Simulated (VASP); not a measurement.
# LaAs (strained measured structure): a r²SCAN single-point calculation in VASP

INCAR

```
LCHARG = .FALSE.
ISMEAR = -1
NSW = 0
NELM = 120
SIGMA = 0.02
LWAVE = .FALSE.
PREC = Accurate
EDIFF = 1E-7
ALGO = Normal
METAGGA = R2SCAN
IBRION = -1
ISIF = 2
LASPH = .TRUE.
ENCUT = 520
NBANDS = 15
LREAL = .FALSE.
```

KPOINTS

```
KPOINTS created by Atomic Simulation Environment
0
Gamma
8 8 8
0 0 0
```

KPOINTS_OPT

```
special points
7
Reciprocal
0.0000000000 0.0000000000 0.0000000000 1
0.5000000000 0.0000000000 0.5000000000 1
0.6250000000 0.2500000000 0.6250000000 1
0.3750000000 0.3750000000 0.7500000000 1
0.5000000000 0.5000000000 0.5000000000 1
0.5000000000 0.2500000000 0.7500000000 1
0.0000000000 0.5000000000 0.5000000000 1
```

POSCAR

```
La As
 1.0000000000000000
     0.0000000000000000    3.2444116169999999    3.1020285085000001
     3.1020285085000001    0.0000000000000000    3.1020285085000001
     3.1020285085000001    3.2444116169999999    0.0000000000000000
 La  As
   1   1
Cartesian
  3.1020285084999997  3.2444116169999999  3.1020285084999997
  0.0000000000000000  0.0000000000000000  0.0000000000000000
```

VASP ran with the recommended PBE PAW datasets (16 valence electrons in the cell).

Command

```
mpirun -np 1 vasp_std
```

From OUTCAR

```
k-points           NKPTS =     59   k-points in BZ     NKDIM =     59   number of bands    NBANDS=     15

   NELECT =      16.0000    total number of electrons

   dimension x,y,z NGX =    36 NGY =   36 NGZ =   36
   dimension x,y,z NGXF=    72 NGYF=   72 NGZF=   72

  energy-cutoff  :      520.00
  volume of cell :       62.44
      direct lattice vectors                 reciprocal lattice vectors
     0.000000000  3.244411617  3.102028509    -0.161184850  0.154111148  0.161184850
     3.102028509  0.000000000  3.102028509     0.161184850 -0.154111148  0.161184850
     3.102028509  3.244411617  0.000000000     0.161184850  0.154111148 -0.161184850

 k-points in reciprocal lattice and weights: KPOINTS created by Atomic Simulation Env
   0.00000000  0.00000000  0.00000000       0.002
   0.12500000  0.00000000  0.00000000       0.016
   0.25000000  0.00000000  0.00000000       0.016
   0.37500000  0.00000000  0.00000000       0.016
   0.50000000  0.00000000  0.00000000       0.008
   0.12500000  0.12500000  0.00000000       0.008
   0.25000000  0.12500000  0.00000000       0.031
   0.37500000  0.12500000 -0.00000000       0.031
   ...

 E-fermi :   5.5133

 k-point     1 :       0.0000    0.0000    0.0000
  band No.  band energies     occupation
      1     -28.0926      2.00000
      2     -11.2231      2.00000
      3     -11.2112      2.00000
      4     -11.2112      2.00000
      5      -4.7629      2.00000
      6       5.3391      1.99967
      7       5.4507      1.91617
      8       5.4507      1.91617
      9       7.0459      0.00000
     10       7.3684      0.00000
     11       7.3684      0.00000
     12       7.7665      0.00000
     13       7.9790      0.00000
     14       8.1125      0.00000
     15       8.4123      0.00000

 k-point     2 :       0.1250    0.0000    0.0000
  band No.  band energies     occupation
      1     -28.0885      2.00000
      2     -11.2881      2.00000
      3     -11.2256      2.00000
      4     -11.2127      2.00000
      5      -4.6047      2.00000
      6       4.7040      2.00000
      7       4.9695      2.00000
      8       5.0261      2.00000
      9       7.2049      0.00000
     10       7.4199      0.00000
     11       7.5316      0.00000
     12       8.0439      0.00000
     13       8.1359      0.00000
     14       8.2337      0.00000
     15       8.4194      0.00000

 k-point     3 :       0.2500    0.0000    0.0000
  band No.  band energies     occupation
      1     -28.0787      2.00000
      2     -11.4556      2.00000
      3     -11.2402      2.00000
      4     -11.2162      2.00000
      5      -4.2147      2.00000
      6       3.5459      2.00000
      7       4.3006      2.00000
      8       4.3314      2.00000
      9       7.3840      0.00000
     10       7.7705      0.00000
     11       7.8630      0.00000
     12       8.2322      0.00000
     13       8.2937      0.00000
     14       8.2996      0.00000
     15       8.4241      0.00000

 k-point     4 :       0.3750    0.0000    0.0000
  band No.  band energies     occupation
      1     -28.0689      2.00000
      2     -11.6121      2.00000
      3     -11.2545      2.00000
      4     -11.2196      2.00000
      5      -3.8027      2.00000
      6       2.6415      2.00000
      7       3.8307      2.00000
      8       3.8333      2.00000
      9       7.6853      0.00000
     10       8.0308      0.00000
     11       8.0606      0.00000
     12       8.2829      0.00000
     13       8.3195      0.00000
     14       8.3542      0.00000
     15       8.4284      0.00000

 k-point     5 :       0.5000    0.0000    0.0000
  band No.  band energies     occupation
      1     -28.0648      2.00000
      2     -11.6741      2.00000
      3     -11.2604      2.00000
      4     -11.2210      2.00000
      5      -3.6215      2.00000
      6       2.2981      2.00000
      7       3.6581      2.00000
      8       3.6663      2.00000
      9       7.8646      0.00000
     10       8.0909      0.00000
     11       8.1055      0.00000
     12       8.2952      0.00000
     13       8.3244      0.00000
     14       8.3691      0.00000
     15       8.4302      0.00000

 k-point     6 :       0.1250    0.1250    0.0000
  band No.  band energies     occupation
      1     -28.0869      2.00000
      2     -11.2838      2.00000
      3     -11.2395      2.00000
      4     -11.2341      2.00000
      5      -4.5506      2.00000
      6       4.2451      2.00000
      7       5.1083      2.00000
      8       5.2041      2.00000
      9       6.9233      0.00000
     10       7.5545      0.00000
     11       7.8000      0.00000
     12       7.8619      0.00000
     13       8.1583      0.00000
     14       8.2266      0.00000
     15       8.4613      0.00000

 k-point     7 :       0.2500    0.1250    0.0000
  band No.  band energies     occupation
      1     -28.0787      2.00000
      2     -11.4095      2.00000
      3     -11.2564      2.00000
      4     -11.2387      2.00000
      5      -4.2804      2.00000
      6       3.5056      2.00000
      7       4.5879      2.00000
      8       4.7558      2.00000
      9       6.8841      0.00000
     10       7.8717      0.00000
     11       7.9883      0.00000
     12       8.1171      0.00000
     13       8.2716      0.00000
     14       8.2748      0.00000
     15       8.4393      0.00000

 k-point     8 :       0.3750    0.1250   -0.0000
  band No.  band energies     occupation
      1     -28.0689      2.00000
      2     -11.5581      2.00000
      3     -11.2707      2.00000
      4     -11.2454      2.00000
      5      -3.9474      2.00000
      6       2.9087      2.00000
      7       3.9625      2.00000
      8       4.1942      2.00000
      9       7.2326      0.00000
     10       8.0492      0.00000
     11       8.0993      0.00000
     12       8.2421      0.00000
     13       8.3013      0.00000
     14       8.3422      0.00000
     15       8.4241      0.00000

 k-point     9 :       0.5000    0.1250    0.0000
  band No.  band energies     occupation
      1     -28.0631      2.00000
      2     -11.6391      2.00000
      3     -11.2780      2.00000
      4     -11.2534      2.00000
      5      -3.7431      2.00000
      6       2.5575      2.00000
      7       3.7531      2.00000
      8       3.8236      2.00000
      9       7.7083      0.00000
     10       8.0667      0.00000
     11       8.1083      0.00000
     12       8.2831      0.00000
     13       8.3096      0.00000
     14       8.3636      0.00000
     15       8.4177      0.00000

 k-point    10 :      -0.3750    0.1250    0.0000
  band No.  band energies     occupation
      1     -28.0648      2.00000
      2     -11.6136      2.00000
      3     -11.2833      2.00000
      4     -11.2472      2.00000
      5      -3.7963      2.00000
      6       2.6152      2.00000
      7       3.7407      2.00000
      8       3.9616      2.00000
      9       7.7507      0.00000
     10       8.0221      0.00000
     11       8.0752      0.00000
     12       8.2856      0.00000
     13       8.3088      0.00000
     14       8.3574      0.00000
     15       8.4168      0.00000

 k-point    11 :      -0.2500    0.1250    0.0000
  band No.  band energies     occupation
      1     -28.0730      2.00000
      2     -11.4975      2.00000
      3     -11.2779      2.00000
      4     -11.2321      2.00000
      5      -4.0754      2.00000
      6       3.1168      2.00000
      7       3.9595      2.00000
      8       4.4525      2.00000
      9       7.4576      0.00000
     10       7.7699      0.00000
     11       8.0975      0.00000
     12       8.2542      0.00000
     13       8.2957      0.00000
     14       8.3195      0.00000
     15       8.4201      0.00000

 k-point    12 :      -0.1250    0.1250    0.0000
  band No.  band energies     occupation
      1     -28.0828      2.00000
      2     -11.3612      2.00000
      3     -11.2512      2.00000
      4     -11.2211      2.00000
      5      -4.4094      2.00000
      6       3.9216      2.00000
      7       4.4323      2.00000
      8       4.9707      2.00000
      9       7.2609      0.00000
     10       7.4643      0.00000
     11       7.9495      0.00000
     12       8.1948      0.00000
     13       8.2301      0.00000
     14       8.2560      0.00000
     15       8.4258      0.00000

 k-point    13 :       0.2500    0.2500    0.0000
  band No.  band energies     occupation
      1     -28.0731      2.00000
      2     -11.4191      2.00000
      3     -11.2891      2.00000
      4     -11.2794      2.00000
      5      -4.2468      2.00000
      6       3.2576      2.00000
      7       4.8862      2.00000
      8       4.9971      2.00000
      9       6.2504      0.00000
     10       8.0329      0.00000
     11       8.0898      0.00000
     12       8.1636      0.00000
     13       8.2298      0.00000
     14       8.2922      0.00000
     15       8.5838      0.00000

 ...

  Total       -0.5074478     -2.1753635     -0.5074478      0.0000000     -0.0000000      0.0000000
  in kB      -13.0210026    -55.8193676    -13.0210026      0.0000000     -0.0000000      0.0000000
  external PRESSURE =     -27.2871242 kB  Pullay stress =       0.0000000 kB

 POSITION                                       TOTAL-FORCE (eV/Angst)
 -----------------------------------------------------------------------------------
      3.10203      3.24441      3.10203        -0.000000      0.000000      0.000000
      0.00000      0.00000      0.00000         0.000000      0.000000     -0.000000
 -----------------------------------------------------------------------------------
    total drift:                               -0.000000     -0.000000      0.000000

  FREE ENERGIE OF THE ION-ELECTRON SYSTEM (eV)
  ---------------------------------------------------
  free  energy   TOTEN  =       -48.0925284253 eV

  energy  without entropy=      -48.0924710935  energy(sigma->0) =      -48.09249976
```

```
gap between bands v and c : 0.13 eV
least direct gap          : 0.46 eV
pressure                  : -2.7 GPa
```

Band v is the last that the valence electrons fill when counted band by band, and c is the next.

The run took about 3.1 min on one core of a shared host (Intel Xeon Platinum 8488C) and held 0.27 GiB at most.
